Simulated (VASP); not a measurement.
# Pt3Rh (Pm-3m) in VASP: a series of runs

Runs on Pt3Rh. Level: PBEsol. Tasks: single point.

All numbers are computed with VASP 6.6.1; they aren't measurements. Logs are shortened: lines on timing, memory, paths and dates and some standing lists are left out, and cuts for length are marked.

## Step 1: The cell of the first run

Symmetry: Pm-3m, No. 221, cubic system. The conventional cell has a = 4.090 Å, b = 4.090 Å, c = 4.090 Å, α = 90.00°, β = 90.00°, γ = 90.00°. Rh (site symmetry m-3m) is surrounded by 12 Pt at 2.89 Å. Around Pt (site symmetry 4/mmm) lie 4 Rh at 2.89 Å and 8 Pt at 2.89 Å.

The cell comes from a database or a generator and needn't be the stable form of this composition.

## Step 2: Single point, PBEsol (strained and moved within the space group)

File INCAR:

```
SYSTEM = Pt3Rh
PREC = Accurate ; ENCUT = 520
EDIFF = 1E-7 ; ISMEAR = 0
SIGMA = 0.1 ; LREAL = .False.
LASPH = .True. ; NELM = 100
ALGO = Normal ; ISIF = 2
LWAVE = .False. ; LCHARG = .False.
GGA = PS ; NBANDS = 30
```

File KPOINTS:

```
Automatic mesh
0
Gamma
  12 12 12
  0 0 0
```

File POSCAR:

```
Pt3Rh
1.0
    4.0897620618      0.0000000000      0.0000000000
    0.0000000000      4.0897620618      0.0000000000
    0.0000000000      0.0000000000      4.0897620618
Rh Pt
1 3
Direct
    0.5000000000      0.5000000000      0.5000000000
    0.5000000000      0.0000000000      0.0000000000
    0.0000000000      0.5000000000      0.0000000000
    0.0000000000      0.0000000000      0.5000000000
```

Potentials or basis: VASP PAW PBE potentials, release 64 (Rh_pv, Pt).

The run is started by

```
$ cat potpaw_PBE.64/Rh_pv/POTCAR potpaw_PBE.64/Pt/POTCAR > POTCAR
$ mpirun -np 1 vasp_std > vasp.out
```

OUTCAR:

```text
SYSTEM = Pt3Rh
   PREC = Accurate
   ENCUT = 520
   EDIFF = 1E-7
   ISMEAR = 0
   LREAL = .False.
   LASPH = .True.
   NELM = 100
   ISIF = 2
   GGA = PS

 ion  position               nearest neighbor table
   1  0.500  0.500  0.500-   2 2.89   3 2.89   4 2.89   2 2.89   3 2.89   2 2.89   4 2.89   2 2.89
                             3 2.89   4 2.89   3 2.89   4 2.89
   2  0.500  0.000  0.000-   1 2.89   3 2.89   4 2.89   1 2.89   4 2.89   1 2.89   3 2.89   1 2.89
                             3 2.89   4 2.89   4 2.89   3 2.89
   3  0.000  0.500  0.000-   1 2.89   2 2.89   4 2.89   1 2.89   4 2.89   2 2.89   4 2.89   4 2.89
                             1 2.89   2 2.89   1 2.89   2 2.89
   4  0.000  0.000  0.500-   1 2.89   2 2.89   3 2.89   2 2.89   3 2.89   1 2.89   3 2.89   3 2.89
                             1 2.89   2 2.89   2 2.89   1 2.89

  LATTYP: Found a simple cubic cell.
 ALAT       =     4.0897620618

  Lattice vectors:

 A1 = (   4.0897620618,   0.0000000000,   0.0000000000)
 A2 = (   0.0000000000,   4.0897620618,   0.0000000000)
 A3 = (   0.0000000000,   0.0000000000,   4.0897620618)

Analysis of symmetry for initial positions (statically):
=====================================================================
 Subroutine PRICEL returns:
 Original cell was already a primitive cell.

 Routine SETGRP: Setting up the symmetry group for a
 simple cubic supercell.

 Subroutine GETGRP returns: Found 48 space group operations
 (whereof 48 operations were pure point group operations)
 out of a pool of 48 trial point group operations.

The static configuration has the point symmetry O_h .

Analysis of symmetry for dynamics (positions and initial velocities):
=====================================================================
 Subroutine PRICEL returns:
 Original cell was already a primitive cell.

 Routine SETGRP: Setting up the symmetry group for a
 simple cubic supercell.

 Subroutine GETGRP returns: Found 48 space group operations
 (whereof 48 operations were pure point group operations)
 out of a pool of 48 trial point group operations.

The dynamic configuration has the point symmetry O_h .

 Subroutine INISYM returns: Found 48 space group operations
 (whereof 48 operations are pure point group operations),
 and found     1 'primitive' translations

----------------------------------------------------------------------------------------

                                     Primitive cell

  volume of cell :      68.4060

  direct lattice vectors                    reciprocal lattice vectors
[... 93 lines left out ...]
   EDIFFG = 0.1E-05   stopping-criterion for IOM
   NSW    =      0    number of steps for IOM
   IBRION =     -1    ionic relax: 0-MD 1-quasi-New 2-CG
   NFREE  =      0    steps in history (QN), initial steepest desc. (CG)
   ISIF   =      2    stress and relaxation
   ISYM   =      2    0-nonsym 1-usesym 2-fastsym
   POTIM  = 0.5000    time-step for ionic-motion
   TEBEG  =    0.0;   TEEND  =   0.0 temperature during run
   PSTRESS=    0.0 pullay stress
   NELECT =      45.0000    total number of electrons
   NUPDOWN=      -1.0000    fix difference up-down
   EMIN   =  10.00;   EMAX   =-10.00  energy-range for DOS
   EFERMI =   0.00;   METHOD = LEGACY
   ISMEAR =     0;   SIGMA  =   0.10  broadening in eV -4-tet -1-fermi 0-gaus
   EFERMI_NEDOS =   21; number of points for ismear=-14 and -15
   IALGO  =     38    algorithm
   IMIX   =      4    mixing-type and parameters
     AMIX     =   0.40;   BMIX     =  1.00
     AMIX_MAG =   1.60;   BMIX_MAG =  1.00
  volume/ion in A,a.u.               =      17.10       115.41
  Fermi-wavevector in a.u.,A,eV,Ry     =   1.423796  2.690583 27.581645  2.027194
  Thomas-Fermi vector in A             =   2.544355
   LORBIT       =      0    0 simple, 1 ext, 2 COOP (PROOUT), +10 PAW based schemes
   GGA     = PS    functional components
   LHFCALC =     F    Hartree Fock is set to
   AEXX    =    0.0000 exact exchange contribution
   IVDW    =     0    specifies the selected vdW correction
   LEPSILON=     F    determine dielectric tensor
   LRPA    =     F    only Hartree local field effects (RPA)
 non-spin polarized calculation
 Gauss-broadening in eV      SIGMA  =   0.10
  energy-cutoff  :      520.00
  volume of cell :       68.41
 maximum number of plane-waves:      1860
   NGX = 15   NGY = 15   NGZ = 15

 number of electron      45.0000002 magnetization

 Free energy of the ion-electron system (eV)
  ---------------------------------------------------
  ext. energy  EPLUGINS =         0.00000000
  ---------------------------------------------------
  free energy    TOTEN  =       -28.00220973 eV

  energy without entropy =      -27.95209107  energy(sigma->0) =      -27.97715040

 E-fermi :   8.6798     XC(G=0): -12.8860

 val. band max:        8.6788494486   @ k =   0.2500   0.2500   0.0000
 cond. band min:       8.6812783130   @ k =   0.5000   0.3333   0.3333
 fundamental gap:      0.0024288643
 Fermi energy:         8.6798005791

 k-point     1 :       0.0000    0.0000    0.0000
  band No.  band energies     occupation
      1     -37.3523      2.00000
      2     -37.3523      2.00000
      3     -37.3523      2.00000
      4       0.2288      2.00000
      5       3.0321      2.00000
      6       3.2069      2.00000
[... 781 lines left out ...]
     29      17.6079      0.00000
     30      18.3855      0.00000

 [... further k-points ...]

------------------------ aborting loop because EDIFF is reached ----------------------------------------

  FORCE on cell =-STRESS in cart. coord.  units (eV):
  Direction    XX          YY          ZZ          XY          YZ          ZX
  --------------------------------------------------------------------------------------
  -------------------------------------------------------------------------------------
  Total      -12.6936595    -12.6936595    -12.6936595     -0.0000000      0.0000000      0.0000000
  in kB     -297.3057437   -297.3057437   -297.3057437     -0.0000000      0.0000000      0.0000000
  external PRESSURE =    -297.3057437 kB  Pullay stress =       0.0000000 kB

 VOLUME and BASIS-vectors are now :
 -----------------------------------------------------------------------------
  energy-cutoff  :      520.00
  volume of cell :       68.41
      direct lattice vectors                 reciprocal lattice vectors
     4.089762062  0.000000000  0.000000000     0.244513002  0.000000000  0.000000000
     0.000000000  4.089762062  0.000000000     0.000000000  0.244513002  0.000000000
     0.000000000  0.000000000  4.089762062     0.000000000  0.000000000  0.244513002

 POSITION                                       TOTAL-FORCE (eV/Angst)
 -----------------------------------------------------------------------------------
      2.04488      2.04488      2.04488         0.000000      0.000000      0.000000
      2.04488      0.00000      0.00000         0.000000      0.000000      0.000000
      0.00000      2.04488      0.00000         0.000000      0.000000      0.000000
      0.00000      0.00000      2.04488         0.000000      0.000000      0.000000
 -----------------------------------------------------------------------------------
    total drift:                                0.000000      0.000000      0.000000

  FREE ENERGIE OF THE ION-ELECTRON SYSTEM (eV)
  ---------------------------------------------------
  free  energy   TOTEN  =       -28.0022097267 eV

  energy  without entropy=      -27.9520910727  energy(sigma->0) =      -27.97715040
```

It took 2 min on 1 thread of Intel Xeon Platinum 8375C at 2.90GHz (Ice Lake), shared host; peak memory 0.27 GiB.

What came out:

| Quantity | Value |
| --- | --- |
| Free energy | -28.0022 eV |
| Pressure | -29.7 GPa |
| Band gap on the k mesh | none (metal or under the smearing width) |

Levels at points of the mesh, in eV from the Fermi level:
```tsv
k point	band 21	band 22	band 23	band 24	band 25	band 26
(0.00, 0.00, 0.00)	0.33	0.54	0.54	0.54	2.20	2.20
(0.50, 0.00, 0.00)	-1.02	-0.74	-0.40	0.33	0.54	6.27
(0.50, 0.50, 0.00)	-1.32	-1.04	-1.04	1.59	1.59	1.61
(0.50, 0.50, 0.50)	0.17	0.17	0.21	0.21	0.27	0.27
```

Caveat: so large a pressure means that the cell lies far from this level's equilibrium, or that cutoff or potentials fall short; the potentials were made for another functional, which shifts forces and pressure. Spin-orbit coupling is left out, which matters for the levels of Pt.

## Step 3: Single point, PBEsol (strained and moved within a subgroup)

File INCAR:

```
SYSTEM = Pt3Rh
ALGO     = Normal         ! electronic algorithm
EDIFF    = 1E-7           ! SCF threshold, eV
ENCUT    = 520            ! plane-wave cutoff, eV
GGA      = PS             ! functional
ISIF     = 2              ! what is computed and relaxed
ISMEAR   = 0              ! smearing method
LASPH    = .TRUE.         ! aspherical terms in the spheres
LCHARG   = .FALSE.        ! write CHGCAR
LREAL    = .FALSE.        ! projectors in reciprocal space
LWAVE    = .FALSE.        ! write WAVECAR
NBANDS   = 30             ! bands
NELM     = 100            ! most SCF steps
PREC     = Accurate       ! precision mode
SIGMA    = 0.1            ! smearing width, eV
```

File KPOINTS:

```
k-points
0
G
  10 10 10
  0 0 0
```

File POSCAR:

```
Pt3Rh
1.0
    4.0982855762      0.0000000000     -0.0360489921
    0.0000000000      3.8435967102      0.0000000000
   -0.0360489921      0.0000000000      4.0580921230
Rh Pt
1 3
Direct
    0.5000000000      0.5678493567      0.5000000000
    0.5000000000      0.0553561245      0.0000000000
    0.0000000000      0.4618072234      0.0000000000
    0.0000000000     -0.0850127046      0.5000000000
```

Potentials or basis: VASP PAW PBE potentials, release 64 (Rh_pv, Pt).

The run is started by

```
$ cat potpaw_PBE.64/Rh_pv/POTCAR potpaw_PBE.64/Pt/POTCAR > POTCAR
$ mpirun -np 1 vasp_std > vasp.out
```

It took 10 min on 1 thread of Intel Xeon Platinum 8375C at 2.90GHz (Ice Lake), shared host; peak memory 0.57 GiB.

It converged, with:

```yaml
Free_energy: -27.6466 eV
Pressure: -7.0 GPa
Largest_force: 3.014 eV/Å
Band_gap_on_the_k_mesh: none (metal or under the smearing width)
```

Forces on the atoms (eV/Å):
```
Rh   0.000 -2.303  0.000
Pt   0.000 -1.418  0.000
Pt   0.000  0.706  0.000
Pt   0.000  3.014  0.000
```

Stress tensor (GPa, compression positive):
```
  0.41   0.00  -0.23
  0.00  -5.80   0.00
 -0.23   0.00 -15.61
```

Levels at points of the mesh, in eV from the Fermi level:
| k point | band 19 | band 20 | band 21 | band 22 | band 23 | band 24 | band 25 | band 26 | band 27 | band 28 |
| --- | --- | --- | --- | --- | --- | --- | --- | --- | --- | --- |
| (0.00, 0.00, 0.00) | -0.08 | 0.11 | 0.30 | 0.33 | 0.49 | 0.87 | 1.71 | 1.85 | 4.39 | 7.68 |
| (0.50, 0.00, 0.00) | -0.97 | -0.63 | -0.38 | -0.31 | -0.07 | 0.49 | 0.79 | 6.29 | 6.82 | 7.31 |
| (0.00, 0.50, 0.00) | -1.76 | -1.65 | -1.34 | -0.35 | -0.27 | -0.08 | 0.22 | 6.26 | 7.86 | 7.98 |
| (0.50, 0.50, 0.00) | -1.38 | -1.38 | -1.35 | -0.78 | -0.78 | 1.74 | 1.81 | 1.82 | 2.18 | 9.65 |
| (0.00, 0.00, 0.50) | -1.20 | -1.12 | -1.05 | -0.80 | -0.74 | 0.38 | 0.45 | 7.08 | 7.10 | 7.82 |
| (0.50, 0.00, 0.50) | -2.13 | -1.66 | -1.24 | -0.56 | -0.48 | 1.13 | 1.25 | 1.41 | 1.93 | 10.30 |
| (0.00, 0.50, 0.50) | -1.54 | -1.27 | -0.93 | -0.75 | -0.38 | 1.19 | 1.58 | 2.60 | 2.78 | 8.76 |
| (0.50, 0.50, 0.50) | -0.51 | -0.30 | -0.20 | -0.19 | -0.13 | 0.89 | 0.97 | 1.09 | 1.25 | 4.96 |

Caveat: the PAW data sets were made with another functional, which shifts forces and pressure a little.

## Step 4: Single point, PBEsol (strained and moved within the space group)

File INCAR:

```
SYSTEM = Pt3Rh
PREC = Accurate
ENCUT = 520
EDIFF = 1E-6
ISMEAR = 0
SIGMA = 0.1
LREAL = .FALSE.
LASPH = .TRUE.
NELM = 100
ALGO = Normal
ISIF = 2
LWAVE = .FALSE.
LCHARG = .FALSE.
GGA = PS
NBANDS = 30
```

File KPOINTS:

```
regular mesh
0
G
  12 12 12
  0 0 0
```

File POSCAR:

```
Pt3Rh
1.0
    3.9945176532      0.0000000000      0.0000000000
    0.0000000000      3.9945176532      0.0000000000
    0.0000000000      0.0000000000      3.9945176532
Rh Pt
1 3
Direct
    0.5000000000      0.5000000000      0.5000000000
    0.5000000000      0.0000000000      0.0000000000
    0.0000000000      0.5000000000      0.0000000000
    0.0000000000      0.0000000000      0.5000000000
```

The run is started by

```
$ cat potpaw_PBE.64/Rh_pv/POTCAR potpaw_PBE.64/Pt/POTCAR > POTCAR
$ mpirun -np 1 vasp_std > vasp.out
```

Wall time 3.1 min (1 thread of Intel Xeon Platinum 8375C at 2.90GHz (Ice Lake), shared host); peak memory 0.27 GiB.

It converged, with:

```
Free energy            : -28.7330 eV
Pressure               : -19.8 GPa
Band gap on the k mesh : none (metal or under the smearing width)
```

Levels at points of the mesh, in eV from the Fermi level:
| k point | band 19 | band 20 | band 21 | band 22 | band 23 | band 24 | band 25 | band 26 | band 27 | band 28 |
| --- | --- | --- | --- | --- | --- | --- | --- | --- | --- | --- |
| (0.00, 0.00, 0.00) | 0.39 | 0.39 | 0.39 | 0.62 | 0.62 | 0.62 | 2.10 | 2.10 | 2.10 | 8.12 |
| (0.50, 0.00, 0.00) | -1.52 | -1.52 | -1.19 | -0.82 | -0.46 | 0.40 | 0.62 | 6.75 | 7.82 | 7.82 |
| (0.50, 0.50, 0.00) | -1.62 | -1.58 | -1.52 | -1.18 | -1.18 | 1.75 | 1.75 | 1.76 | 2.33 | 10.27 |
| (0.50, 0.50, 0.50) | 0.00 | 0.04 | 0.04 | 0.04 | 0.20 | 0.20 | 0.20 | 0.23 | 0.23 | 5.28 |

Caveat: so large a pressure means that the cell lies far from this level's equilibrium, or that cutoff or potentials fall short; the potentials were made for another functional, which shifts forces and pressure. Spin-orbit coupling is left out, which matters for the levels of Pt.
